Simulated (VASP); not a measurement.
# LaB6: energy above the fitted minimum against volume, fitted and tested on a withheld row

System: LaB6, 1 La and 6 B in the cell, space group Pm-3m. From the study “LaB6: structure and properties in VASP”.

Method: Birch-Murnaghan fit, PBE with rVV10; plane waves and PAW (VASP 6.6.1). Spin-orbit coupling is left out, and with elements this heavy it would split and shift bands near the Fermi level. With an odd electron count and no spin the cell is a metal by construction. No search among competing phases was made, and a listed structure need not be the one stable at ambient conditions. All values are for a static lattice at zero temperature.

The table, with one value held back:

| volume (Å³/atom) | energy above the fitted minimum (eV/atom) |
| --- | --- |
| 9.5793 | 0.02330 |
| 9.7831 | 0.01019 |
| 9.9869 | 0.00258 |
| 10.191 | 0.00001 |
| 10.395 | 0.00200 |
| 10.598 | ? |
| 10.802 | 0.01814 |

Q: Choose a law, fit it, and give the withheld energy above the fitted minimum (volume = 10.598 Å³/atom).

**Law.** Energy against volume follows the Birch–Murnaghan form, which is a polynomial in the Eulerian strain: third order, a cubic in t = (V/10.191)^(−2/3) − 1. In symbols, E = c0 + c1 t + c2 t² + c3 t³, with energy above the fitted minimum in eV/atom.

**Fit.** Least squares on 6 rows gives c0 = 1.0517e-6, c1 = 0.0163874, c2 = 12.8453 and c3 = -2.5636.

| volume (Å³/atom) | t | computed | fit | computed − fit |
| --- | --- | --- | --- | --- |
| 9.5793 | 0.04213 | 0.02330 | 0.023300 | 0.000000 |
| 9.7831 | 0.027607 | 0.01019 | 0.010189 | 0.000001 |
| 9.9869 | 0.013579 | 0.00258 | 0.002586 | -0.000006 |
| 10.191 | 0 | 0.00001 | 0.000001 | 0.000009 |
| 10.395 | -0.013126 | 0.00200 | 0.002005 | -0.000005 |
| 10.802 | -0.038074 | 0.01814 | 0.018139 | 0.000001 |

The slope vanishes at t = -6.38e-4, so the minimum lies at V = 10.191 × (1 + t)^(−3/2) = 10.2 Å³/atom. There B = V d²E/dV² = (4/9)(1 + t)² (d²E/dt²) / V = 179 GPa.

**Prediction.** At volume = 10.598 Å³/atom, t = -0.025769, so the law predicts 0.008152 eV/atom. The computed value is 0.00817 eV/atom, 0.000018 above the prediction. The row lies between fitted rows, so this is an interpolation. The miss is 3.7 times the rms residual of the fit, 0.000005.

Wall times in the study that this comes from, which may hold more runs than are used here (VASP, PBE+rVV10, LaB6, 7 atoms, cutoff 420 eV), all on 2 MPI ranks of AMD EPYC 7R43 (Zen 3), shared host:

| run | k-mesh | runs | wall time |
| --- | --- | --- | --- |
| cell relaxation | 6×6×6 | 1 | 2.6 min |
| SCF | 6×6×6 | 8 | 44 to 53 s each |
| SCF and bands | 6×6×6 | 1 | 99 s |
| SCF and DOS | 8×8×8 | 1 | 71 s |

[Hosts, paths, dates, database ids (printed as entryN), source tags and the programs' standing remarks are cut or masked in the printed files.]

[A measured line is paired with the nearest computed mode of its activity, which favours agreement.]

[In band tables of VASP the shares of atoms and orbitals are scaled to a sum of 1 inside the atoms' spheres.]
